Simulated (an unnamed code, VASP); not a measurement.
**Li2Pt: VASP beside the unnamed code**

```xyz
3
Lattice="4.1579 0.0000 0.0000 -2.0790 3.6009 0.0000 0.0000 0.0000 2.6431" Properties=species:S:1:pos:R:3 pbc="T T T"
Li    0.0000    2.4006    1.3216
Li    2.0790    1.2003    1.3216
Pt    0.0000    0.0000    0.0000
```

Change from the starting cell: volume scaled by 0.98, PAW files.

Alike in both runs: task electric field gradients; functional LDA; k mesh 9 × 9 × 12; occupations fermi-dirac, width 0.03 eV; no spin polarisation.

|  | VASP | unnamed code |
| --- | --- | --- |
| version | VASP 6.6.1 | unnamed code |
| potentials or method | VASP PAW LDA potentials, release 64 (Li_sv, Pt) | PAW with the unnamed code's default frozen-core files, scalar-relativistic |
| plane-wave cutoff (eV) | 520 | 420 |
| valence electrons in the cell | 16 | 24 |

```tsv
	VASP	unnamed code	unnamed code less VASP
Vzz of the field gradient on the site that differs most (V/Å²)	-325.0	-244.7	+80.35
```

The two sets of potentials don't hold the same shells in valence. The unnamed code warned: «gradients_without_spin_orbit».

 Spin-orbit coupling is left out, which matters for the levels of Pt.

Cost of the runs:

- unnamed code: 5.4 s of wall time on 1 thread of an Arm Neoverse V1, started by `dft run input.yaml --threads 1 --pin off --max-ram 4096MiB --backend cpu --events-out ev --progress --plain --runs-dir out`.

Each time is that of a single run on a shared host, so it is rough. A time includes anything else that the run computed. The unnamed code was a development build.
